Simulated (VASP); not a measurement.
# BN (Qingsongite) (R3m) in VASP: a series of runs

One crystal, BN (Qingsongite), is run at these levels: LDA; tasks: single point.

All numbers are computed with VASP 6.6.1; they aren't measurements. Logs are shortened: lines on timing, memory, paths and dates and some standing lists are left out, and cuts for length are marked.

## (1) The cell of the first run

The structure is trigonal, space group R3m (No. 160). The conventional cell has a = 2.531 Å, b = 2.531 Å, c = 6.270 Å, α = 90.00°, β = 90.00°, γ = 120.00°. Around B (site symmetry 3m) lie 4 N at 1.55 to 1.57 Å. Around N (site symmetry 3m) lie 4 B at 1.55 to 1.57 Å.

## (2) Single point, LDA (biaxial strain -1%)

Input file INCAR:

```
PREC = Accurate
ENCUT = 520
EDIFF = 1E-7
ISMEAR = 0
SIGMA = 0.01
LREAL = F
LASPH = T
NELM = 100
ALGO = Normal
ISIF = 2
LWAVE = F
LCHARG = F
GGA = CA
NBANDS = 11
LUSENCCL = F
```

Input file KPOINTS:

```
Automatic mesh
0
Gamma
  8 8 8
```

Input file POSCAR:

```
BN
1.0
   -1.2653145548     -0.7305297005      2.0899237809
    1.2653145548     -0.7305297005      2.0899237809
    0.0000000000      1.4610593960      2.0899237827
B N
1 1
Direct
   -0.0000768527     -0.0000768527     -0.0000768527
    0.7500768527      0.7500768527      0.7500768527
```

Potentials or basis: VASP PAW LDA potentials, release 64 (B, N).

Command:

```bash
$ cat potpaw_LDA.64/B/POTCAR potpaw_LDA.64/N/POTCAR > POTCAR
$ mpirun -np 1 vasp_std > vasp.out
```

OUTCAR:

```text
PREC = Accurate
   ENCUT = 520
   EDIFF = 1E-7
   ISMEAR = 0
   LREAL = F
   LASPH = T
   NELM = 100
   ISIF = 2
   GGA = CA

 ion  position               nearest neighbor table
   1  1.000  1.000  1.000-   2 1.55   2 1.55   2 1.55   2 1.57
   2  0.750  0.750  0.750-   1 1.55   1 1.55   1 1.55   1 1.57

  LATTYP: Found a trigonal (rhomboedric) cell.
 ALAT       =     2.5499952894
 COS(alpha) =     0.5075657554

  Lattice vectors:

 A1 = (  -1.2653145548,  -0.7305297005,   2.0899237809)
 A2 = (   1.2653145548,  -0.7305297005,   2.0899237809)
 A3 = (   0.0000000000,   1.4610593960,   2.0899237827)

Analysis of symmetry for initial positions (statically):
=====================================================================
 Subroutine PRICEL returns:
 Original cell was already a primitive cell.

 Routine SETGRP: Setting up the symmetry group for a
 trigonal (rhombohedral) supercell.

 Subroutine GETGRP returns: Found  6 space group operations
 (whereof  6 operations were pure point group operations)
 out of a pool of 12 trial point group operations.

The static configuration has the point symmetry C_3v.

Analysis of symmetry for dynamics (positions and initial velocities):
=====================================================================
 Subroutine PRICEL returns:
 Original cell was already a primitive cell.

 Routine SETGRP: Setting up the symmetry group for a
 trigonal (rhombohedral) supercell.

 Subroutine GETGRP returns: Found  6 space group operations
 (whereof  6 operations were pure point group operations)
 out of a pool of 12 trial point group operations.

The dynamic configuration has the point symmetry C_3v.

 Subroutine INISYM returns: Found  6 space group operations
 (whereof  6 operations are pure point group operations),
 and found     1 'primitive' translations

----------------------------------------------------------------------------------------

                                     Primitive cell

  volume of cell :      11.5909

  direct lattice vectors                    reciprocal lattice vectors
    -1.265314555 -0.730529700  2.089923781    -0.395158657 -0.228144957  0.159495450
     1.265314555 -0.730529700  2.089923781     0.395158657 -0.228144957  0.159495450
     0.000000000  1.461059396  2.089923783     0.000000000  0.456289914  0.159495450

  length of vectors
     2.549995289  2.549995289  2.549995289     0.483362477  0.483362477  0.483362477

  position of ions in fractional coordinates (direct lattice)
     0.999923147  0.999923147  0.999923147
     0.750076853  0.750076853  0.750076853

  ion indices of the primitive-cell ions
   primitive index   ion index
                 1           1
                 2           2

----------------------------------------------------------------------------------------

 KPOINTS: Automatic mesh

Automatic generation of k-mesh.
 Grid dimensions read from file:
 generate k-points for:    8    8    8

 Generating k-lattice:

  Cartesian coordinates                     Fractional coordinates (reciprocal lattice)
    -0.049394832 -0.028518120  0.019936931     0.125000000  0.000000000  0.000000000
     0.049394832 -0.028518120  0.019936931     0.000000000  0.125000000  0.000000000
     0.000000000  0.057036239  0.019936931     0.000000000  0.000000000  0.125000000

  Length of vectors
     0.060420310  0.060420310  0.060420310

  Shift w.r.t. Gamma in fractional coordinates (k-lattice)
     0.000000000  0.000000000  0.000000000

 Subroutine IBZKPT returns following result:
 ===========================================

 Found     65 irreducible k-points:

 Following reciprocal coordinates:
            Coordinates               Weight
  0.000000  0.000000  0.000000      1.000000
  0.125000  0.000000  0.000000      6.000000
  0.250000  0.000000  0.000000      6.000000
  0.375000  0.000000  0.000000      6.000000
  0.500000  0.000000  0.000000      3.000000
  0.125000  0.125000  0.000000      6.000000
[... 16 lines left out ...]
  0.250000  0.125000  0.125000      6.000000
  0.375000  0.125000  0.125000      6.000000
 [... further k-points ...]
   k-points           NKPTS =     65   k-points in BZ     NKDIM =     65   number of bands    NBANDS=     11
   number of dos      NEDOS =    301   number of ions     NIONS =      2
   total plane-waves  NPLWV =   8000
   dimension x,y,z NGX =    20 NGY =   20 NGZ =   20
   dimension x,y,z NGXF=    40 NGYF=   40 NGZF=   40
   ions per type =               1   1
   NGX,Y,Z   is equivalent  to a cutoff of  13.04, 13.04, 13.04 a.u.
   NGXF,Y,Z  is equivalent  to a cutoff of  26.08, 26.08, 26.08 a.u.
 SYSTEM =  unknown system
   PREC   = accura    normal or accurate (medium, high low for compatibility)
   ISTART =      0    job   : 0-new  1-cont  2-samecut
   ICHARG =      2    charge: 1-file 2-atom 10-const
   ISPIN  =      1    spin polarized calculation?
   LNONCOLLINEAR =      F non collinear calculations
   LSORBIT =      F    spin-orbit coupling
   LASPH  =      T    aspherical Exc in radial PAW
   ENCUT  =  520.0 eV  38.22 Ry    6.18 a.u.   4.74  4.74  4.74*2*pi/ulx,y,z
   NELM   =    100;   NELMIN=  2; NELMDL= -5     # of ELM steps
   EDIFF  = 0.1E-06   stopping-criterion for ELM
   LREAL  =      F    real-space projection
   EDIFFG = 0.1E-05   stopping-criterion for IOM
   NSW    =      0    number of steps for IOM
   IBRION =     -1    ionic relax: 0-MD 1-quasi-New 2-CG
   NFREE  =      0    steps in history (QN), initial steepest desc. (CG)
   ISIF   =      2    stress and relaxation
   ISYM   =      2    0-nonsym 1-usesym 2-fastsym
   POTIM  = 0.5000    time-step for ionic-motion
   TEBEG  =    0.0;   TEEND  =   0.0 temperature during run
   PSTRESS=    0.0 pullay stress
   NELECT =       8.0000    total number of electrons
   NUPDOWN=      -1.0000    fix difference up-down
   EMIN   =  10.00;   EMAX   =-10.00  energy-range for DOS
   EFERMI =   0.00;   METHOD = LEGACY
   ISMEAR =     0;   SIGMA  =   0.01  broadening in eV -4-tet -1-fermi 0-gaus
   EFERMI_NEDOS =   21; number of points for ismear=-14 and -15
   IALGO  =     38    algorithm
   IMIX   =      4    mixing-type and parameters
     AMIX     =   0.40;   BMIX     =  1.00
     AMIX_MAG =   1.60;   BMIX_MAG =  1.00
  volume/ion in A,a.u.               =       5.80        39.11
  Fermi-wavevector in a.u.,A,eV,Ry     =   1.446768  2.733994 28.478854  2.093137
  Thomas-Fermi vector in A             =   2.564799
   LORBIT       =      0    0 simple, 1 ext, 2 COOP (PROOUT), +10 PAW based schemes
   GGA     = CA    functional components
   LHFCALC =     F    Hartree Fock is set to
   AEXX    =    0.0000 exact exchange contribution
   IVDW    =     0    specifies the selected vdW correction
   LEPSILON=     F    determine dielectric tensor
   LRPA    =     F    only Hartree local field effects (RPA)
 non-spin polarized calculation
 Gauss-broadening in eV      SIGMA  =   0.01
  energy-cutoff  :      520.00
  volume of cell :       11.59
 maximum number of plane-waves:       331
   NGX =  9   NGY =  9   NGZ =  9

 number of electron       7.9999999 magnetization

 Free energy of the ion-electron system (eV)
  ---------------------------------------------------
  ext. energy  EPLUGINS =         0.00000000
  ---------------------------------------------------
  free energy    TOTEN  =       -19.41006420 eV

  energy without entropy =      -19.41006420  energy(sigma->0) =      -19.41006420

 E-fermi :   7.7490     XC(G=0): -13.1951

 val. band max:        7.6473557082   @ k =   0.0000   0.0000   0.0000
 cond. band min:      11.9875669023   @ k =   0.5000   0.5000   0.0000
 fundamental gap:      4.3402111941
 Fermi energy:         7.7489937567

 k-point     1 :       0.0000    0.0000    0.0000
  band No.  band energies     occupation
      1     -12.6583      2.00000
      2       7.5825      2.00000
      3       7.6474      2.00000
      4       7.6474      2.00000
      5      16.1667      0.00000
      6      16.4976      0.00000
      7      16.4976      0.00000
      8      18.4056      0.00000
      9      32.4704      0.00000
     10      35.6467      0.00000
     11      35.6467      0.00000

 k-point     2 :       0.1250    0.0000    0.0000
  band No.  band energies     occupation
      1     -12.2700      2.00000
      2       5.7680      2.00000
      3       7.1973      2.00000
      4       7.2460      2.00000
      5      16.6796      0.00000
      6      16.9769      0.00000
      7      17.0834      0.00000
      8      19.5330      0.00000
      9      31.8201      0.00000
     10      32.2459      0.00000
     11      32.4086      0.00000

 k-point     3 :       0.2500    0.0000    0.0000
  band No.  band energies     occupation
      1     -11.1392      2.00000
      2       2.1311      2.00000
      3       6.4336      2.00000
      4       6.4610      2.00000
      5      17.3478      0.00000
      6      17.8462      0.00000
      7      18.0371      0.00000
      8      21.4081      0.00000
      9      30.8654      0.00000
     10      31.1470      0.00000
     11      31.3919      0.00000

 k-point     4 :       0.3750    0.0000    0.0000
  band No.  band energies     occupation
      1      -9.4492      2.00000
      2      -1.3988      2.00000
      3       5.8314      2.00000
      4       5.8378      2.00000
      5      17.7958      0.00000
      6      18.2133      0.00000
      7      18.3754      0.00000
      8      22.5113      0.00000
      9      30.7597      0.00000
     10      32.6067      0.00000
     11      33.0067      0.00000

 k-point     5 :       0.5000    0.0000    0.0000
  band No.  band energies     occupation
      1      -8.2518      2.00000
      2      -3.2493      2.00000
      3       5.6118      2.00000
      4       5.6139      2.00000
      5      17.9354      0.00000
      6      18.2386      0.00000
      7      18.3653      0.00000
      8      22.8397      0.00000
      9      30.9543      0.00000
     10      34.3070      0.00000
     11      34.6672      0.00000
[... 211 lines left out ...]
 k-point    21 :       0.5000    0.5000    0.0000
  band No.  band energies     occupation
      1      -6.8824      2.00000
      2      -1.3821      2.00000
      3       2.5335      2.00000
      4       2.6806      2.00000
      5      11.9876      0.00000
      6      16.8820      0.00000
      7      25.5906      0.00000
      8      25.6168      0.00000
      9      28.4681      0.00000
     10      34.9722      0.00000
     11      41.3641      0.00000

 k-point    22 :       0.1250    0.1250    0.1250
  band No.  band energies     occupation
      1     -12.2787      2.00000
      2       5.6491      2.00000
      3       7.2739      2.00000
      4       7.2739      2.00000
      5      16.8823      0.00000
      6      17.0580      0.00000
      7      17.0580      0.00000
      8      19.3397      0.00000
      9      31.8902      0.00000
     10      32.4512      0.00000
     11      32.4512      0.00000

 k-point    23 :       0.2500    0.1250    0.1250
  band No.  band energies     occupation
      1     -11.6482      2.00000
      2       4.1743      2.00000
      3       5.4175      2.00000
      4       7.1934      2.00000
      5      17.3424      0.00000
      6      17.4995      0.00000
      7      18.2176      0.00000
      8      20.4230      0.00000
      9      29.7848      0.00000
     10      30.0981      0.00000
     11      34.4059      0.00000

 k-point    24 :       0.3750    0.1250    0.1250
  band No.  band energies     occupation
      1     -10.3189      2.00000
      2       1.0544      2.00000
      3       4.3309      2.00000
      4       6.4034      2.00000
      5      18.3383      0.00000
      6      18.3708      0.00000
      7      18.4822      0.00000
      8      21.7554      0.00000
      9      29.5918      0.00000
     10      29.9282      0.00000
     11      34.4762      0.00000

 [... further k-points ...]
[... 5 lines left out ...]
  --------------------------------------------------------------------------------------
  -------------------------------------------------------------------------------------
  Total        0.0439484      0.0439484     -0.7235174      0.0000000      0.0000000     -0.0000000
  in kB        6.0748520      6.0748520   -100.0095470      0.0000000      0.0000001     -0.0000000
  external PRESSURE =     -29.2866143 kB  Pullay stress =       0.0000000 kB

 VOLUME and BASIS-vectors are now :
 -----------------------------------------------------------------------------
  energy-cutoff  :      520.00
  volume of cell :       11.59
      direct lattice vectors                 reciprocal lattice vectors
    -1.265314555 -0.730529700  2.089923781    -0.395158657 -0.228144957  0.159495450
     1.265314555 -0.730529700  2.089923781     0.395158657 -0.228144957  0.159495450
     0.000000000  1.461059396  2.089923783     0.000000000  0.456289914  0.159495450

 POSITION                                       TOTAL-FORCE (eV/Angst)
 -----------------------------------------------------------------------------------
      0.00000     -0.00000      6.26929         0.000000      0.000000     -0.002378
      0.00000     -0.00000      4.70281         0.000000     -0.000000      0.002378
 -----------------------------------------------------------------------------------
    total drift:                               -0.000000      0.000000      0.000052

  FREE ENERGIE OF THE ION-ELECTRON SYSTEM (eV)
  ---------------------------------------------------
  free  energy   TOTEN  =       -19.4100642042 eV

  energy  without entropy=      -19.4100642042  energy(sigma->0) =      -19.41006420
```

It took 66 s on 1 × NVIDIA H100 80GB with 1 thread of AMD EPYC 7R13 (Zen 3), shared host; peak memory 1.2 GiB.

Results:

```
Free energy            : -19.4101 eV
Pressure               : -2.9 GPa
Band gap on the k mesh : 4.34 eV, indirect (least direct gap 8.52 eV)
```

Forces on the atoms (eV/Å):
```
B    0.000  0.000 -0.002
N    0.000  0.000  0.002
```

Levels at points of the mesh, in eV from the valence-band top:
| k point | band 2 | band 3 | band 4 | band 5 | band 6 | band 7 |
| --- | --- | --- | --- | --- | --- | --- |
| (0.00, 0.00, 0.00) | -0.06 | 0.00 | 0.00 | 8.52 | 8.85 | 8.85 |
| (0.50, 0.00, 0.00) | -10.90 | -2.04 | -2.03 | 10.29 | 10.59 | 10.72 |
| (0.50, 0.50, 0.00) | -9.03 | -5.11 | -4.97 | 4.34 | 9.23 | 17.94 |
| (0.50, 0.50, 0.50) | -10.94 | -1.91 | -1.91 | 10.65 | 10.73 | 10.73 |

A k mesh can miss the band edges.

(Continued in part 2 of 2.)
